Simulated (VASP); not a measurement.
# TiCd (P4/nmm) in VASP: notebook, part 2 of 2

VASP 6.6.1. The steps go on from the part before.

## (3) Electric field gradients, PBEsol (19.63 Å³/atom)

This run uses another cell than the first one, of 19.63 Å³/atom.

Contents of INCAR:

```
SYSTEM = TiCd
ALGO = Normal
EDIFF = 1E-8
ENCUT = 520
GGA = PS
ISIF = 2
ISMEAR = -1
LASPH = .TRUE.
LCHARG = .FALSE.
LEFG = .TRUE.
LREAL = .FALSE.
LWAVE = .FALSE.
NBANDS = 32
NELM = 60
PREC = Accurate
SIGMA = 0.08
```

Contents of KPOINTS:

```
k-points
0
G
  11 11 4
  0 0 0
```

Contents of POSCAR:

```
TiCd
1.0
    2.9422149087      0.0000000000      0.0000000000
    0.0000000000      2.9422149087      0.0000000000
    0.0000000000      0.0000000000      9.0718293018
Ti Cd
2 2
Direct
    0.0000000000      0.5000000000      0.6080000000
    0.5000000000      0.0000000000      0.3920000000
    0.0000000000      0.5000000000      0.1300000000
    0.5000000000      0.0000000000      0.8700000000
```

Potentials or basis: VASP PAW PBE potentials, release 64 (Ti_sv, Cd).

Run with:

```
cat potpaw_PBE.64/Ti_sv/POTCAR potpaw_PBE.64/Cd/POTCAR > POTCAR
mpirun -np 1 vasp_std > vasp.out
```

OUTCAR:

```text
SYSTEM = TiCd
   EDIFF = 1E-8
   ENCUT = 520
   GGA = PS
   ISIF = 2
   ISMEAR = -1
   LASPH = .TRUE.
   LREAL = .FALSE.
   NELM = 60
   PREC = Accurate

 ion  position               nearest neighbor table
   1  0.000  0.500  0.608-   2 2.86   2 2.86   2 2.86   2 2.86   4 3.16   4 3.16   4 3.16   4 3.16

   2  0.500  0.000  0.392-   1 2.86   1 2.86   1 2.86   1 2.86   3 3.16   3 3.16   3 3.16   3 3.16

   3  0.000  0.500  0.130-   4 3.15   4 3.15   4 3.15   4 3.15   2 3.16   2 3.16   2 3.16   2 3.16

   4  0.500  0.000  0.870-   3 3.15   3 3.15   3 3.15   3 3.15   1 3.16   1 3.16   1 3.16   1 3.16

  LATTYP: Found a simple tetragonal cell.
 ALAT       =     2.9422149087
 C/A-ratio  =     3.0833333333

  Lattice vectors:

 A1 = (   2.9422149087,   0.0000000000,   0.0000000000)
 A2 = (   0.0000000000,   2.9422149087,   0.0000000000)
 A3 = (   0.0000000000,   0.0000000000,   9.0718293018)

Analysis of symmetry for initial positions (statically):
=====================================================================
 Subroutine PRICEL returns:
 Original cell was already a primitive cell.

 Routine SETGRP: Setting up the symmetry group for a
 simple tetragonal supercell.

 Subroutine GETGRP returns: Found 16 space group operations
 (whereof  8 operations were pure point group operations)
 out of a pool of 16 trial point group operations.

The static configuration has the point symmetry D_2d.
 The point group associated with its full space group is D_4h.

Analysis of symmetry for dynamics (positions and initial velocities):
=====================================================================
[... 1013 lines left out ...]

  FORCE on cell =-STRESS in cart. coord.  units (eV):
  Direction    XX          YY          ZZ          XY          YZ          ZX
  --------------------------------------------------------------------------------------
  -------------------------------------------------------------------------------------
  Total       -3.0557482     -3.0557482     -2.8776668      0.0000000      0.0000000      0.0000000
  in kB      -62.3425400    -62.3425400    -58.7093712      0.0000000      0.0000000      0.0000000
  external PRESSURE =     -61.1314837 kB  Pullay stress =       0.0000000 kB

 VOLUME and BASIS-vectors are now :
 -----------------------------------------------------------------------------
  energy-cutoff  :      520.00
  volume of cell :       78.53
      direct lattice vectors                 reciprocal lattice vectors
     2.942214909  0.000000000  0.000000000     0.339879999  0.000000000  0.000000000
     0.000000000  2.942214909  0.000000000     0.000000000  0.339879999  0.000000000
     0.000000000  0.000000000  9.071829302     0.000000000  0.000000000  0.110231351

 POSITION                                       TOTAL-FORCE (eV/Angst)
 -----------------------------------------------------------------------------------
      0.00000      1.47111      5.51567         0.000000      0.000000     -0.046621
      1.47111      0.00000      3.55616        -0.000000      0.000000      0.046621
      0.00000      1.47111      1.17934         0.000000      0.000000      0.255385
      1.47111      0.00000      7.89249        -0.000000      0.000000     -0.255385
 -----------------------------------------------------------------------------------
    total drift:                                0.000000      0.000000      0.000000

  FREE ENERGIE OF THE ION-ELECTRON SYSTEM (eV)
  ---------------------------------------------------
  free  energy   TOTEN  =       -19.3231247617 eV

  energy  without entropy=      -19.2617979155  energy(sigma->0) =      -19.29246134

 Electric field gradients (V/A^2)
---------------------------------------------------------------------
 ion       V_xx      V_yy      V_zz      V_xy      V_xz      V_yz
---------------------------------------------------------------------
   1       0.257     0.257    -0.514    -0.000    -0.000    -0.000
   2       0.257     0.257    -0.514     0.000     0.000    -0.000
   3      18.410    18.410   -36.820    -0.000     0.000     0.000
   4      18.410    18.410   -36.820    -0.000    -0.000     0.000
---------------------------------------------------------------------

 Electric field gradients after diagonalization (V/A^2)
 (convention: |V_zz| > |V_xx| > |V_yy|)
----------------------------------------------------------------------
 ion       V_xx      V_yy      V_zz     asymmetry (V_yy - V_xx)/ V_zz
----------------------------------------------------------------------
   1       0.257     0.257    -0.514       0.000
   2       0.257     0.257    -0.514       0.000
   3      18.410    18.410   -36.820       0.000
   4      18.410    18.410   -36.820       0.000
----------------------------------------------------------------------

           NMR quadrupolar parameters

 Cq : quadrupolar parameter    Cq=e*Q*V_zz/h
 eta: asymmetry parameters     (V_yy - V_xx)/ V_zz
 Q  : nuclear electric quadrupole moment in mb (millibarn)
----------------------------------------------------------------------
 ion       Cq(MHz)       eta       Q (mb)
----------------------------------------------------------------------
   1      -0.001       0.000       1.000
   2      -0.001       0.000       1.000
   3      -0.089       0.000       1.000
   4      -0.089       0.000       1.000
----------------------------------------------------------------------
```

OSZICAR:

```text
N       E                     dE             d eps       ncg     rms          rms(c)
DAV:   1     0.552798029123E+03    0.55280E+03   -0.24645E+04  4032   0.173E+03
DAV:   2     0.271586289850E+02   -0.52564E+03   -0.50890E+03  4192   0.511E+02
DAV:   3    -0.195166918999E+02   -0.46675E+02   -0.45478E+02  6440   0.138E+02
DAV:   4    -0.225301862968E+02   -0.30135E+01   -0.29904E+01  5248   0.287E+01
DAV:   5    -0.227079756157E+02   -0.17779E+00   -0.17777E+00  5360   0.486E+00    0.122E+01
DAV:   6    -0.194958655610E+02    0.32121E+01   -0.97153E+00  4456   0.247E+01    0.531E+00
DAV:   7    -0.193276571478E+02    0.16821E+00   -0.12068E+00  5280   0.627E+00    0.300E+00
DAV:   8    -0.193237166752E+02    0.39405E-02   -0.75457E-02  5352   0.268E+00    0.614E-01
DAV:   9    -0.193232671493E+02    0.44953E-03   -0.23200E-02  4976   0.968E-01    0.199E-01
DAV:  10    -0.193230031900E+02    0.26396E-03   -0.22270E-03  5520   0.307E-01    0.104E-01
DAV:  11    -0.193231081253E+02   -0.10494E-03   -0.34947E-04  5784   0.132E-01    0.456E-02
DAV:  12    -0.193231209014E+02   -0.12776E-04   -0.53437E-05  5992   0.427E-02    0.241E-02
DAV:  13    -0.193231248684E+02   -0.39670E-05   -0.16767E-05  5520   0.254E-02    0.338E-03
DAV:  14    -0.193231246451E+02    0.22339E-06   -0.21274E-06  4936   0.847E-03    0.118E-03
DAV:  15    -0.193231247542E+02   -0.10916E-06   -0.58648E-08  4592   0.137E-03    0.324E-04
DAV:  16    -0.193231247617E+02   -0.74933E-08   -0.18195E-08  3512   0.767E-04
   1 F= -.19323125E+02 E0= -.19292461E+02  d E =-.613268E-01
```

It took 4.5 min on 1 thread of Oxide Virtual Turin-like, shared host; peak memory 0.24 GiB.

What came out:

```
Free energy                             : -19.3231 eV
Pressure                                : -6.1 GPa
Largest force                           : 0.255 eV/Å
Band gap on the k mesh                  : zero (bands 24 and 25 overlap by 0.54 eV)
Largest electric field gradient by atom : Ti -0.5; Cd -36.8 V/Å²
```

Forces in eV/Å, atoms in the order of the input:
```
Ti   0.000  0.000 -0.047
Ti   0.000  0.000  0.047
Cd   0.000  0.000  0.255
Cd   0.000  0.000 -0.255
```

Electric field gradients, principal values (V/Å²):
```csv
atom,least,middle,greatest (by size)
1 Ti,0.257,0.257,-0.514
2 Ti,0.257,0.257,-0.514
3 Cd,18.410,18.410,-36.820
4 Cd,18.410,18.410,-36.820
```

Caveat: the cell stands under tension; without QUAD_EFG the Cq values of the log hold for a quadrupole moment of 1 mb, not for the nuclei; the PAW data sets were made with another functional, which shifts forces and pressure a little.
